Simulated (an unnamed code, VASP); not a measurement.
# Mn3Si: VASP beside the unnamed code, part 2 of 3

Aim: how closely do two programs agree when they are given the same cell, functional and k mesh?  The cell comes out of the VASP series on this material, whose earlier steps may have relaxed, scaled or displaced it; both programs get it as it stands.

VASP 6.6.1 and the unnamed code.

So far: Set-up; the unnamed code: relaxation of cell and atoms, PBEsol.

### 3. VASP: relaxation of cell and atoms, PBEsol

Level of this step: PBEsol, spin-polarised from a ferrimagnetic start; plane waves and PAW (Mn_pv, Si) (VASP).

The same cell, functional, mesh and smearing now go to VASP, with its own data sets and cutoff.

Lines of VASP's logs that name or quote its potential files are left out.

File INCAR:

```
SYSTEM = Mn3Si
PREC = Accurate
ENCUT = 450
EDIFF = 1E-06
NELM = 100
ISMEAR = 1
SIGMA = 0.15
LREAL = .FALSE.
ALGO = Normal
GGA = PS
NBANDS = 29
ISPIN = 2
MAGMOM = 4 -4 4 0
LMAXMIX = 4
LORBIT = 11
LWAVE = .FALSE.
LCHARG = .FALSE.
KPAR = 4
IBRION = 2
NSW = 50
ISIF = 3
EDIFFG = -0.004
```

File POSCAR:

```
Mn3Si
1.0
    0.0000000000      2.7826019526      2.7826019526
    2.7826019526      0.0000000000      2.7826019526
    2.7826019526      2.7826019526      0.0000000000
Mn Si
3 1
Direct
    0.7500000000      0.7500000000      0.7500000000
    0.2500000000      0.2500000000      0.2500000000
    0.5000000000      0.5000000000      0.5000000000
    0.0000000000      0.0000000000      0.0000000000
```

File KPOINTS:

```
Automatic mesh
0
Gamma
12 12 12
0 0 0
```

The projector-augmented-wave data sets are Mn_pv and Si (PBE family, release 64).

Launch:

```console
mpirun -np 4 vasp_std
```

Numbers of over 12 decimals in the logs are rounded to 6 here.

Output:

```text
[banner, memory and clock lines left out]
running    4 mpi-ranks, on    1 nodes
 distrk:  each k-point on    1 cores,    4 groups
 distr:  one band on    1 cores,    1 groups

 POSCAR found type information on POSCAR MnSi
 POSCAR found :  2 types and       4 ions
|                                                                             |
|               ----> ADVICE to this user running VASP <----                  |
|                                                                             |
|     You enforced a specific xc type in the INCAR file but a different       |
|     [... a line on the potential file left out ...]
|     I HOPE YOU KNOW WHAT YOU ARE DOING!                                     |
|                                                                             |

 LDA part: xc-table for (Slater+PW92), standard interpolation
 POSCAR, INCAR and KPOINTS ok, starting setup
 FFT: planning ... GRIDC
 FFT: planning ... GRID_SOFT
 FFT: planning ... GRID
 WAVECAR not read
 entering main loop
       N       E                     dE             d eps       ncg     rms          rms(c)
DAV:   1     0.465168288800E+03    0.46517E+03   -0.22398E+04  8552   0.175E+03
DAV:   2    -0.109052511136E+02   -0.47607E+03   -0.46102E+03  8397   0.516E+02
DAV:   3    -0.377626170357E+02   -0.26857E+02   -0.25943E+02  9016   0.139E+02
DAV:   4    -0.383305389953E+02   -0.56792E+00   -0.56484E+00  9385   0.203E+01
DAV:   5    -0.383433018589E+02   -0.12763E-01   -0.12762E-01  9359   0.321E+00    0.347E+01
DAV:   6    -0.386501146048E+02   -0.30681E+00   -0.56892E+01  9341   0.686E+01    0.260E+01
DAV:   7    -0.434619394078E+02   -0.48118E+01   -0.60410E+01 10170   0.847E+01    0.349E+01
DAV:   8    -0.363878249722E+02    0.70741E+01   -0.30078E+01  9916   0.436E+01    0.688E+00
DAV:   9    -0.367849936765E+02   -0.39717E+00   -0.35318E+00  9996   0.177E+01    0.102E+01
DAV:  10    -0.363121892243E+02    0.47280E+00   -0.18062E+00  9700   0.161E+01    0.301E+00
DAV:  11    -0.362917675470E+02    0.20422E-01   -0.23011E-01  8828   0.457E+00    0.170E+00
DAV:  12    -0.363003978693E+02   -0.86303E-02   -0.40548E-02 10327   0.180E+00    0.103E+00
DAV:  13    -0.363080187566E+02   -0.76209E-02   -0.17922E-02  9857   0.108E+00    0.793E-01
DAV:  14    -0.363184554745E+02   -0.10437E-01   -0.26439E-02 10462   0.122E+00    0.639E-01
DAV:  15    -0.363264019806E+02   -0.79465E-02   -0.25269E-02 10957   0.114E+00    0.492E-01
DAV:  16    -0.363307075717E+02   -0.43056E-02   -0.36947E-02 10578   0.142E+00    0.410E-01
DAV:  17    -0.363302151563E+02    0.49242E-03   -0.96406E-03  9035   0.929E-01    0.275E-01
DAV:  18    -0.363313163260E+02   -0.11012E-02   -0.89310E-03 10303   0.789E-01    0.879E-02
DAV:  19    -0.363313810712E+02   -0.64745E-04   -0.29790E-04  8817   0.141E-01    0.209E-02
DAV:  20    -0.363313632191E+02    0.17852E-04   -0.15110E-04 10204   0.106E-01    0.459E-02
DAV:  21    -0.363313824420E+02   -0.19223E-04   -0.14289E-04  9825   0.104E-01    0.706E-03
DAV:  22    -0.363313832555E+02   -0.81350E-06   -0.54791E-06  7273   0.234E-02
   1 F= -.36331383E+02 E0= -.36331244E+02  d E =-.363314E+02  mag=     1.0591
 curvature:   0.00 expect dE= 0.000E+00 dE for cont linesearch  0.000E+00
 trial: gam= 0.00000 g(F)=  0.803E-46 g(S)=  0.627E-03 ort = 0.000E+00 (trialstep = 0.100E+01)
 search vector abs. value=  0.627E-03
 bond charge predicted
       N       E                     dE             d eps       ncg     rms          rms(c)
DAV:   1    -0.363525593156E+02   -0.21177E-01   -0.32363E-01  8525   0.661E+00    0.138E+00
DAV:   2    -0.363354788315E+02    0.17080E-01   -0.18795E-01  8755   0.420E+00    0.761E-01
DAV:   3    -0.363316303521E+02    0.38485E-02   -0.17115E-02  8720   0.132E+00    0.216E-01
DAV:   4    -0.363314342111E+02    0.19614E-03   -0.85597E-04  9004   0.210E-01    0.131E-01
DAV:   5    -0.363316522482E+02   -0.21804E-03   -0.16756E-03 10525   0.577E-01    0.257E-01
DAV:   6    -0.363313086822E+02    0.34357E-03   -0.11000E-03 10410   0.473E-01    0.290E-02
DAV:   7    -0.363313172952E+02   -0.86130E-05   -0.74242E-05  9647   0.105E-01    0.520E-02
DAV:   8    -0.363313060381E+02    0.11257E-04   -0.41485E-05 10135   0.905E-02    0.139E-02
DAV:   9    -0.363313051317E+02    0.90645E-06   -0.64622E-06  7964   0.272E-02
   2 F= -.36331305E+02 E0= -.36331150E+02  d E =0.781239E-04  mag=     1.0678
 trial-energy change:    0.000078  1 .order    0.000062   -0.000627    0.000750
 step:   0.4376(harm=  0.4551)  dis= 0.00000  next Energy=   -36.331519 (dE=-0.136E-03)
 bond charge predicted
       N       E                     dE             d eps       ncg     rms          rms(c)
DAV:   1    -0.363382825892E+02   -0.69766E-02   -0.10268E-01  8520   0.374E+00    0.772E-01
DAV:   2    -0.363328673655E+02    0.54152E-02   -0.59876E-02  8755   0.237E+00    0.433E-01
DAV:   3    -0.363316173335E+02    0.12500E-02   -0.55524E-03  8730   0.748E-01    0.117E-01
DAV:   4    -0.363315605489E+02    0.56785E-04   -0.28243E-04  9200   0.111E-01    0.724E-02
DAV:   5    -0.363316160915E+02   -0.55543E-04   -0.52418E-04 10013   0.270E-01    0.152E-01
DAV:   6    -0.363315203721E+02    0.95719E-04   -0.29627E-04 10151   0.209E-01    0.176E-02
DAV:   7    -0.363315230163E+02   -0.26442E-05   -0.25385E-05  9356   0.722E-02    0.253E-02
DAV:   8    -0.363315204671E+02    0.25492E-05   -0.12206E-05  8728   0.517E-02    0.751E-03
DAV:   9    -0.363315211621E+02   -0.69497E-06   -0.24695E-06  6490   0.164E-02
   3 F= -.36331521E+02 E0= -.36331374E+02  d E =-.137907E-03  mag=     1.0627
 curvature:  -0.23 expect dE=-0.225E-06 dE for cont linesearch -0.225E-06
 trial: gam= 0.00000 g(F)=  0.391E-46 g(S)=  0.988E-06 ort =-0.249E-04 (trialstep = 0.888E+00)
 search vector abs. value=  0.988E-06
 reached required accuracy - stopping structural energy minimisation
```

OUTCAR, selected parts (step 3):

```text
ion  position               nearest neighbor table
   1  0.750  0.750  0.750-   3 2.41   3 2.41   3 2.41   4 2.41   4 2.41   4 2.41   4 2.41   3 2.41
                             2 2.78   2 2.78   2 2.78   2 2.78   2 2.78   2 2.78
   2  0.250  0.250  0.250-   4 2.41   4 2.41   4 2.41   3 2.41   3 2.41   3 2.41   4 2.41   3 2.41
                             1 2.78   1 2.78   1 2.78   1 2.78   1 2.78   1 2.78
   3  0.500  0.500  0.500-   2 2.41   2 2.41   2 2.41   1 2.41   1 2.41   1 2.41   2 2.41   1 2.41
                             4 2.78   4 2.78   4 2.78   4 2.78   4 2.78   4 2.78
   4  0.000  0.000  0.000-   1 2.41   1 2.41   1 2.41   2 2.41   2 2.41   2 2.41   2 2.41   1 2.41
                             3 2.78   3 2.78   3 2.78   3 2.78   3 2.78   3 2.78

  LATTYP: Found a face centered cubic cell.
 ALAT       =     5.5652039052

 Subroutine GETGRP returns: Found 48 space group operations
 (whereof 48 operations were pure point group operations)

The static configuration has the point symmetry O_h .

 Found     72 irreducible k-points:

   k-points           NKPTS =     72   k-points in BZ     NKDIM =     72   number of bands    NBANDS=     29

   dimension x,y,z NGX =    28 NGY =   28 NGZ =   28
   dimension x,y,z NGXF=    56 NGYF=   56 NGZF=   56

   ENCUT  =  450.0 eV  33.07 Ry    5.75 a.u.   6.81  6.81  6.81*2*pi/ulx,y,z

   NELECT =      43.0000    total number of electrons

 k-points in reciprocal lattice and weights: Automatic mesh
   0.00000000  0.00000000  0.00000000       0.001
   0.08333333  0.00000000  0.00000000       0.005
   0.16666667  0.00000000  0.00000000       0.005
   0.25000000  0.00000000  0.00000000       0.005
   0.33333333  0.00000000  0.00000000       0.005
   0.41666667  0.00000000  0.00000000       0.005
   0.50000000  0.00000000  0.00000000       0.002
   0.08333333  0.08333333  0.00000000       0.003
   0.16666667  0.08333333  0.00000000       0.014
[...]
-0.33333333  0.50000000  0.16666667       0.007
  -0.25000000  0.50000000  0.25000000       0.003

 average (electrostatic) potential at core
       1 -62.9524       2 -62.9523       3 -63.2228       4 -77.4119

 E-fermi :  11.2675

 spin component 1
 k-point     1 :       0.0000    0.0000    0.0000
  band No.  band energies     occupation
    ...
     14       7.3101      1.00000
     15       7.3101      1.00000
     16       8.5954      1.00000
     17       8.5954      1.00000
     18       8.5954      1.00000
     19      11.3231      0.20878
     20      11.3231      0.20878
     21      11.9998     -0.00000
     22      11.9998     -0.00000
     23      11.9998     -0.00000
    ...

 k-point     2 :       0.0833    0.0000    0.0000
  band No.  band energies     occupation
    ...
     14       7.5432      1.00000
     15       7.5432      1.00000
     16       8.5627      1.00000
     17       8.5887      1.00000
     18       8.5887      1.00000
     19      11.3062      0.28922
     20      11.3062      0.28922
     21      11.8560     -0.00000
     22      11.9085     -0.00000
     23      11.9085     -0.00000
    ...

 k-point     3 :       0.1667    0.0000    0.0000
  band No.  band energies     occupation
    ...
     16       8.4502      1.00000
     17       8.5807      1.00000
     18       8.5807      1.00000
     19      11.2511      0.59166
     20      11.2511      0.59166
     21      11.5623     -0.00892
     22      11.6881     -0.00027
     23      11.6881     -0.00027
     24      12.5943     -0.00000
     25      12.5943     -0.00000
    ...

 k-point     4 :       0.2500    0.0000    0.0000
  band No.  band energies     occupation
    ...
     16       8.3223      1.00000
     17       8.6545      1.00000
     18       8.6545      1.00000
     19      11.1236      1.02039
     20      11.1236      1.02039
     21      11.3124      0.25853
     22      11.4601     -0.03496
     23      11.4601     -0.03496
     24      12.4409     -0.00000
     25      12.4409     -0.00000
    ...

 k-point     5 :       0.3333    0.0000    0.0000
  band No.  band energies     occupation
    ...
     17       9.0005      1.00000
     18       9.0005      1.00000
     19      10.9011      1.00149
     20      10.9011      1.00149
     21      11.1038      1.03217
     22      11.3245      0.20249
     23      11.3245      0.20249
     24      12.2195     -0.00000
     25      12.2195     -0.00000
     26      13.0249     -0.00000
    ...

 k-point     6 :       0.4167    0.0000    0.0000
  band No.  band energies     occupation
    ...
     19      10.7063      1.00000
     20      10.7063      1.00000
     21      10.8308      1.00015
     22      11.2315      0.69681
     23      11.2315      0.69681
     24      12.0076     -0.00000
     25      12.0076     -0.00000
     26      12.3903     -0.00000
     27      16.2591      0.00000
     28      16.2591      0.00000
    ...

  Total        0.0052251      0.0052251      0.0052251      0.0000000     -0.0000000     -0.0000000
  in kB        0.1946810      0.1946810      0.1946810      0.0000000     -0.0000000     -0.0000000
  external PRESSURE =       0.1946810 kB  Pullay stress =       0.0000000 kB

  energy-cutoff  :      450.00
  volume of cell :       43.00
      direct lattice vectors                 reciprocal lattice vectors
     0.000000000  2.780669089  2.780669089    -0.179812838  0.179812838  0.179812838
     2.780669089 -0.000000000  2.780669089     0.179812838 -0.179812838  0.179812838
     2.780669089  2.780669089 -0.000000000     0.179812838  0.179812838 -0.179812838

 POSITION                                       TOTAL-FORCE (eV/Angst)
 -----------------------------------------------------------------------------------
      4.17100      4.17100      4.17100        -0.000000     -0.000000     -0.000000
      1.39033      1.39033      1.39033         0.000000      0.000000      0.000000
      2.78067      2.78067      2.78067         0.000000     -0.000000      0.000000
      0.00000      0.00000     -0.00000         0.000000     -0.000000      0.000000
 -----------------------------------------------------------------------------------
    total drift:                               -0.000000     -0.000000     -0.000000

  FREE ENERGIE OF THE ION-ELECTRON SYSTEM (eV)
  ---------------------------------------------------
  free  energy   TOTEN  =       -36.3315211621 eV

  energy  without entropy=      -36.3310805569  energy(sigma->0) =      -36.33137429

 reached required accuracy - stopping structural energy minimisation

 total charge
# of ion       s       p       d       tot
------------------------------------------
    1        0.366   6.408   5.304  12.078
    2        0.366   6.408   5.304  12.078
    3        0.406   6.409   5.145  11.960
    4        0.727   0.940   0.000   1.667
--------------------------------------------------
tot          1.865  20.165  15.753  37.783

 magnetization (x)
# of ion       s       p       d       tot
------------------------------------------
    1       -0.005  -0.014  -0.602  -0.621
    2       -0.005  -0.014  -0.602  -0.621
    3        0.020   0.024   2.195   2.238
    4        0.020   0.017   0.000   0.037
--------------------------------------------------
tot          0.029   0.012   0.992   1.033

[... 6 further parts left out ...]
```

The magnetic state follows from one typed start and may not be the lowest. LASPH is off, so gradient terms of the non-spherical density inside the spheres are left out; for open d or f shells this can shift gaps and moments. The run keeps the 24 symmetry operations of its start, so it cannot find a distortion of lower symmetry.

### 4. Comparison

Known differences besides the PAW data sets themselves: both relaxations stop at a tolerance, which leaves soft axes loose, and VASP keeps its plane-wave basis; the data sets hold 49 valence electrons in the unnamed code (default PAW (the set named soft_2) files) and 43 in VASP; the cutoff is 420 eV in the unnamed code and 450 eV in VASP; the unnamed code makes its cores anew for this functional, VASP keeps those of its PBE data sets; VASP leaves aspherical gradient terms in its spheres out (LASPH is not set), the unnamed code keeps them; the unnamed code adds a Pulay correction to the stress that steers its cell, VASP none; site moments are counted in spheres of each program's own size. Total energies have different zeros and are not compared.

The two programs side by side:

| quantity | unnamed code | VASP | difference |
| --- | --- | --- | --- |
| volume (Å³) | 43.09 | 43.00 | +0.21 % |
| edge a after relaxation, in the typed setting (Å) | 3.935 | 3.933 | +0.07 % |
| total moment (μB) | 1.06 | 1.06 | 0.00 |
| moment on Mn3 (μB) | 2.16 | 2.24 | -0.08 |
| moment on Mn1 (μB) | -0.59 | -0.62 | +0.03 |
| moment on Mn2 (μB) | -0.59 | -0.62 | +0.03 |

The walks stopped with -0.03 GPa left in the unnamed code and 0.02 GPa in VASP; each walk ends within a tolerance, so the volume difference is uncertain by about these residues over the bulk modulus, most in soft cells.

(Part 2 of 3 ends here.)

[Lines on the potential files, build, host, timing and source positions are cut from VASP's logs without a mark.]

[Logs are printed without paths, hosts, clocks, repeated set-up lines and the standing remarks that a program may print on its own settings, such as how far it seeks lower states.]

[Hosts, paths, dates, database ids (printed as entryN), source tags and the programs' standing remarks are cut or masked in the printed files.]
